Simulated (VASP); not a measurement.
# TaTi3 (Fm-3m) in VASP: single point with LDA

Aim: the single point of TaTi3 with LDA.

Program: VASP 6.6.1. These are calculated values, not measurements. Logs are shortened: lines on timing, memory, paths and dates and some standing lists are left out, and cuts for length are marked.

### 1 The cell of the first run

Symmetry: Fm-3m, No. 225, cubic system. Conventional cell: a = 6.533 Å, b = 6.533 Å, c = 6.533 Å, α = 90.00°, β = 90.00°, γ = 90.00°. Ti (site symmetry -43m) has 10 Ti at 2.83 to 3.27 Å and 4 Ta at 2.83 Å within 3.7 Å. Within 3.7 Å of Ti (site symmetry m-3m) lie 8 Ti at 2.83 Å and 6 Ta at 3.27 Å. Within 3.7 Å of Ta (site symmetry m-3m) lie 14 Ti at 2.83 to 3.27 Å.

### 2 Single point, LDA

File INCAR:

```
SYSTEM = TaTi3
  ALGO = Normal
  EDIFF = 1E-6
  ENCUT = 500
  GGA_COMPAT = .FALSE.
  ISIF = 2
  ISMEAR = 1
  LASPH = .TRUE.
  LCHARG = .FALSE.
  LREAL = .FALSE.
  LWAVE = .FALSE.
  NBANDS = 32
  NELM = 120
  PREC = Accurate
  SIGMA = 0.05
```

File KPOINTS:

```
k-points
0
G
  6 6 6
  0 0 0
```

File POSCAR:

```
TaTi3
1.0
    0.0000000000      3.2665280000      3.2665280000
    3.2665280000      0.0000000000      3.2665280000
    3.2665280000      3.2665280000      0.0000000000
Ti Ta
3 1
Direct
    0.2500000000      0.2500000000      0.2500000000
    0.7500000000      0.7500000000      0.7500000000
    0.5000000000      0.5000000000      0.5000000000
    0.0000000000      0.0000000000      0.0000000000
```

Potentials or basis: VASP PAW LDA potentials, release 64 (Ti_sv, Ta_pv).

Launch:

```sh
> cat potpaw_LDA.64/Ti_sv/POTCAR potpaw_LDA.64/Ta_pv/POTCAR > POTCAR
> mpirun -np 1 vasp_std > vasp.out
```

OUTCAR:

```text
SYSTEM = TaTi3
   EDIFF = 1E-6
   ENCUT = 500
   ISIF = 2
   ISMEAR = 1
   LASPH = .TRUE.
   LREAL = .FALSE.
   NELM = 120
   PREC = Accurate

 ion  position               nearest neighbor table
   1  0.250  0.250  0.250-   4 2.83   4 2.83   4 2.83   3 2.83   4 2.83   3 2.83   3 2.83   3 2.83

   2  0.750  0.750  0.750-   3 2.83   3 2.83   3 2.83   3 2.83   4 2.83   4 2.83   4 2.83   4 2.83

   3  0.500  0.500  0.500-   1 2.83   1 2.83   1 2.83   1 2.83   2 2.83   2 2.83   2 2.83   2 2.83

   4  0.000  0.000  0.000-   2 2.83   2 2.83   2 2.83   1 2.83   2 2.83   1 2.83   1 2.83   1 2.83

  LATTYP: Found a face centered cubic cell.
 ALAT       =     6.5330560000

  Lattice vectors:

 A1 = (   0.0000000000,   3.2665280000,   3.2665280000)
 A2 = (   3.2665280000,   0.0000000000,   3.2665280000)
 A3 = (   3.2665280000,   3.2665280000,   0.0000000000)

Analysis of symmetry for initial positions (statically):
=====================================================================
 Subroutine PRICEL returns:
 Original cell was already a primitive cell.

 Routine SETGRP: Setting up the symmetry group for a
 face centered cubic supercell.

 Subroutine GETGRP returns: Found 48 space group operations
 (whereof 48 operations were pure point group operations)
 out of a pool of 48 trial point group operations.

The static configuration has the point symmetry O_h .

Analysis of symmetry for dynamics (positions and initial velocities):
=====================================================================
 Subroutine PRICEL returns:
 Original cell was already a primitive cell.

 Routine SETGRP: Setting up the symmetry group for a
 face centered cubic supercell.

 Subroutine GETGRP returns: Found 48 space group operations
 (whereof 48 operations were pure point group operations)
 out of a pool of 48 trial point group operations.

The dynamic configuration has the point symmetry O_h .

 Subroutine INISYM returns: Found 48 space group operations
 (whereof 48 operations are pure point group operations),
 and found     1 'primitive' translations

----------------------------------------------------------------------------------------

                                     Primitive cell

  volume of cell :      69.7090

  direct lattice vectors                    reciprocal lattice vectors
     0.000000000  3.266528000  3.266528000    -0.153067722  0.153067722  0.153067722
     3.266528000  0.000000000  3.266528000     0.153067722 -0.153067722  0.153067722
     3.266528000  3.266528000  0.000000000     0.153067722  0.153067722 -0.153067722

  length of vectors
     4.619568199  4.619568199  4.619568199     0.265121072  0.265121072  0.265121072

  position of ions in fractional coordinates (direct lattice)
     0.250000000  0.250000000  0.250000000
     0.750000000  0.750000000  0.750000000
     0.500000000  0.500000000  0.500000000
     0.000000000  0.000000000  0.000000000

  ion indices of the primitive-cell ions
   primitive index   ion index
                 1           1
                 2           2
                 3           3
                 4           4

----------------------------------------------------------------------------------------

 KPOINTS: k-points

Automatic generation of k-mesh.
 Grid dimensions read from file:
 generate k-points for:    6    6    6

 Generating k-lattice:

  Cartesian coordinates                     Fractional coordinates (reciprocal lattice)
    -0.025511287  0.025511287  0.025511287     0.166666667  0.000000000  0.000000000
     0.025511287 -0.025511287  0.025511287     0.000000000  0.166666667  0.000000000
     0.025511287  0.025511287 -0.025511287     0.000000000  0.000000000  0.166666667

  Length of vectors
     0.044186845  0.044186845  0.044186845

  Shift w.r.t. Gamma in fractional coordinates (k-lattice)
     0.000000000  0.000000000  0.000000000

 Subroutine IBZKPT returns following result:
 ===========================================

 Found     16 irreducible k-points:

 Following reciprocal coordinates:
            Coordinates               Weight
  0.000000  0.000000  0.000000      1.000000
  0.166667  0.000000  0.000000      8.000000
  0.333333  0.000000  0.000000      8.000000
  0.500000  0.000000  0.000000      4.000000
  0.166667  0.166667  0.000000      6.000000
  0.333333  0.166667  0.000000     24.000000
[... 8 lines left out ...]
 -0.333333  0.333333  0.166667     24.000000
 -0.333333  0.500000  0.166667     12.000000
   k-points           NKPTS =     16   k-points in BZ     NKDIM =     16   number of bands    NBANDS=     32
   number of dos      NEDOS =    301   number of ions     NIONS =      4
   total plane-waves  NPLWV =  46656
   dimension x,y,z NGX =    36 NGY =   36 NGZ =   36
   dimension x,y,z NGXF=    72 NGYF=   72 NGZF=   72
   ions per type =               3   1
   NGX,Y,Z   is equivalent  to a cutoff of  12.96, 12.96, 12.96 a.u.
   NGXF,Y,Z  is equivalent  to a cutoff of  25.91, 25.91, 25.91 a.u.
 SYSTEM =  TaTi3
   PREC   = accura    normal or accurate (medium, high low for compatibility)
   ISTART =      0    job   : 0-new  1-cont  2-samecut
   ICHARG =      2    charge: 1-file 2-atom 10-const
   ISPIN  =      1    spin polarized calculation?
   LNONCOLLINEAR =      F non collinear calculations
   LSORBIT =      F    spin-orbit coupling
   LASPH  =      T    aspherical Exc in radial PAW
   ENCUT  =  500.0 eV  36.75 Ry    6.06 a.u.   8.42  8.42  8.42*2*pi/ulx,y,z
   NELM   =    120;   NELMIN=  2; NELMDL= -5     # of ELM steps
   EDIFF  = 0.1E-05   stopping-criterion for ELM
   LREAL  =      F    real-space projection
   EDIFFG = 0.1E-04   stopping-criterion for IOM
   NSW    =      0    number of steps for IOM
   IBRION =     -1    ionic relax: 0-MD 1-quasi-New 2-CG
   NFREE  =      0    steps in history (QN), initial steepest desc. (CG)
   ISIF   =      2    stress and relaxation
   ISYM   =      2    0-nonsym 1-usesym 2-fastsym
   POTIM  = 0.5000    time-step for ionic-motion
   TEBEG  =    0.0;   TEEND  =   0.0 temperature during run
   PSTRESS=    0.0 pullay stress
   NELECT =      47.0000    total number of electrons
   NUPDOWN=      -1.0000    fix difference up-down
   EMIN   =  10.00;   EMAX   =-10.00  energy-range for DOS
   EFERMI =   0.00;   METHOD = LEGACY
   ISMEAR =     1;   SIGMA  =   0.05  broadening in eV -4-tet -1-fermi 0-gaus
   EFERMI_NEDOS =   21; number of points for ismear=-14 and -15
   IALGO  =     38    algorithm
   IMIX   =      4    mixing-type and parameters
     AMIX     =   0.40;   BMIX     =  1.00
     AMIX_MAG =   1.60;   BMIX_MAG =  1.00
  volume/ion in A,a.u.               =      17.43       117.60
  Fermi-wavevector in a.u.,A,eV,Ry     =   1.435526  2.712751 28.038001  2.060735
  Thomas-Fermi vector in A             =   2.554815
   LORBIT       =      0    0 simple, 1 ext, 2 COOP (PROOUT), +10 PAW based schemes
   GGA     = CA    functional components
   LHFCALC =     F    Hartree Fock is set to
   AEXX    =    0.0000 exact exchange contribution
   IVDW    =     0    specifies the selected vdW correction
   LEPSILON=     F    determine dielectric tensor
   LRPA    =     F    only Hartree local field effects (RPA)
 non-spin polarized calculation
 Methfessel and Paxton  Order N= 1 SIGMA  =   0.05
  energy-cutoff  :      500.00
  volume of cell :       69.71
 maximum number of plane-waves:      1807
 NGX is ok and might be reduce to    36
   NGX = 17   NGY = 17   NGZ = 17

 number of electron      46.9999990 magnetization

 Free energy of the ion-electron system (eV)
  ---------------------------------------------------
  ext. energy  EPLUGINS =         0.00000000
  ---------------------------------------------------
  free energy    TOTEN  =       -38.01844750 eV

  energy without entropy =      -38.01565504  energy(sigma->0) =      -38.01751668

 E-fermi :   7.3191     XC(G=0): -12.0813

 val. band max:        7.2965885708   @ k =  -0.3333   0.1667   0.0000
 cond. band min:       7.3276158571   @ k =   0.5000   0.3333   0.1667
 fundamental gap:      0.0310272863
 Fermi energy:         7.3191187343

 k-point     1 :       0.0000    0.0000    0.0000
  band No.  band energies     occupation
      1     -48.5887      2.00000
      2     -48.3002      2.00000
      3     -48.2945      2.00000
      4     -26.2933      2.00000
      5     -26.2933      2.00000
      6     -26.2933      2.00000
[... 24 lines left out ...]
     31      10.4648      0.00000
     32      11.3849      0.00000

 k-point     2 :       0.1667    0.0000    0.0000
  band No.  band energies     occupation
      1     -48.5841      2.00000
      2     -48.3029      2.00000
      3     -48.2966      2.00000
      4     -26.2981      2.00000
      5     -26.2981      2.00000
      6     -26.2959      2.00000
[... 24 lines left out ...]
     31      10.4232      0.00000
     32      10.4232      0.00000

 k-point     3 :       0.3333    0.0000    0.0000
  band No.  band energies     occupation
      1     -48.5746      2.00000
      2     -48.3081      2.00000
      3     -48.3015      2.00000
      4     -26.3077      2.00000
      5     -26.3077      2.00000
      6     -26.2962      2.00000
[... 24 lines left out ...]
     31      10.3068      0.00000
     32      10.3068      0.00000

 k-point     4 :       0.5000    0.0000    0.0000
  band No.  band energies     occupation
      1     -48.5696      2.00000
      2     -48.3107      2.00000
      3     -48.3041      2.00000
      4     -26.3123      2.00000
      5     -26.3123      2.00000
      6     -26.2923      2.00000
[... 24 lines left out ...]
     31      10.2460      0.00000
     32      10.5119      0.00000

 k-point     5 :       0.1667    0.1667    0.0000
  band No.  band energies     occupation
      1     -48.5826      2.00000
      2     -48.3040      2.00000
      3     -48.2971      2.00000
      4     -26.3073      2.00000
      5     -26.3073      2.00000
      6     -26.2839      2.00000
[... 304 lines left out ...]
     31       9.7380      0.00000
     32      10.0226      0.00000

 k-point    14 :       0.5000    0.3333    0.1667
  band No.  band energies     occupation
      1     -48.5681      2.00000
      2     -48.3111      2.00000
      3     -48.3053      2.00000
      4     -26.3281      2.00000
      5     -26.3244      2.00000
      6     -26.2881      2.00000
[... 24 lines left out ...]
     31       9.9382      0.00000
     32       9.9973      0.00000

 k-point    15 :      -0.3333    0.3333    0.1667
  band No.  band energies     occupation
      1     -48.5647      2.00000
      2     -48.3108      2.00000
      3     -48.3092      2.00000
      4     -26.3321      2.00000
      5     -26.3104      2.00000
      6     -26.3051      2.00000
[... 24 lines left out ...]
     31       9.6826      0.00000
     32      10.5626      0.00000

 k-point    16 :      -0.3333    0.5000    0.1667
  band No.  band energies     occupation
      1     -48.5630      2.00000
      2     -48.3137      2.00000
      3     -48.3080      2.00000
      4     -26.3421      2.00000
      5     -26.3313      2.00000
      6     -26.2873      2.00000
[... 24 lines left out ...]
     31       9.8163      0.00000
     32      10.4646      0.00000

------------------------ aborting loop because EDIFF is reached ----------------------------------------

  FORCE on cell =-STRESS in cart. coord.  units (eV):
  Direction    XX          YY          ZZ          XY          YZ          ZX
  --------------------------------------------------------------------------------------
  -------------------------------------------------------------------------------------
  Total       -4.2243196     -4.2243196     -4.2243196      0.0000000      0.0000000     -0.0000000
  in kB      -97.0908258    -97.0908258    -97.0908258      0.0000000      0.0000000     -0.0000000
  external PRESSURE =     -97.0908258 kB  Pullay stress =       0.0000000 kB

 VOLUME and BASIS-vectors are now :
 -----------------------------------------------------------------------------
  energy-cutoff  :      500.00
  volume of cell :       69.71
      direct lattice vectors                 reciprocal lattice vectors
     0.000000000  3.266528000  3.266528000    -0.153067722  0.153067722  0.153067722
     3.266528000  0.000000000  3.266528000     0.153067722 -0.153067722  0.153067722
     3.266528000  3.266528000  0.000000000     0.153067722  0.153067722 -0.153067722

 POSITION                                       TOTAL-FORCE (eV/Angst)
 -----------------------------------------------------------------------------------
      1.63326      1.63326      1.63326        -0.000000     -0.000000     -0.000000
      4.89979      4.89979      4.89979         0.000000      0.000000      0.000000
      3.26653      3.26653      3.26653         0.000000      0.000000     -0.000000
      0.00000      0.00000      0.00000         0.000000      0.000000     -0.000000
 -----------------------------------------------------------------------------------
    total drift:                                0.000000      0.000000      0.000000

  FREE ENERGIE OF THE ION-ELECTRON SYSTEM (eV)
  ---------------------------------------------------
  free  energy   TOTEN  =       -38.0184474966 eV

  energy  without entropy=      -38.0156550368  energy(sigma->0) =      -38.01751668
```

Wall time 59 s (1 thread of Intel Xeon Platinum 8375C at 2.90GHz (Ice Lake), shared host); peak memory 0.18 GiB.

Results:

```yaml
Free_energy: -38.0184 eV
Pressure: -9.7 GPa
Band_gap_on_the_k_mesh: zero (an odd number of electrons rules out a gap without spin polarisation)
```

Caveat: the cell stands under tension; spin-orbit coupling is left out, which moves the levels of the heavy elements.

The gap in the log of VASP goes by the Fermi energy; the results here count the filled bands.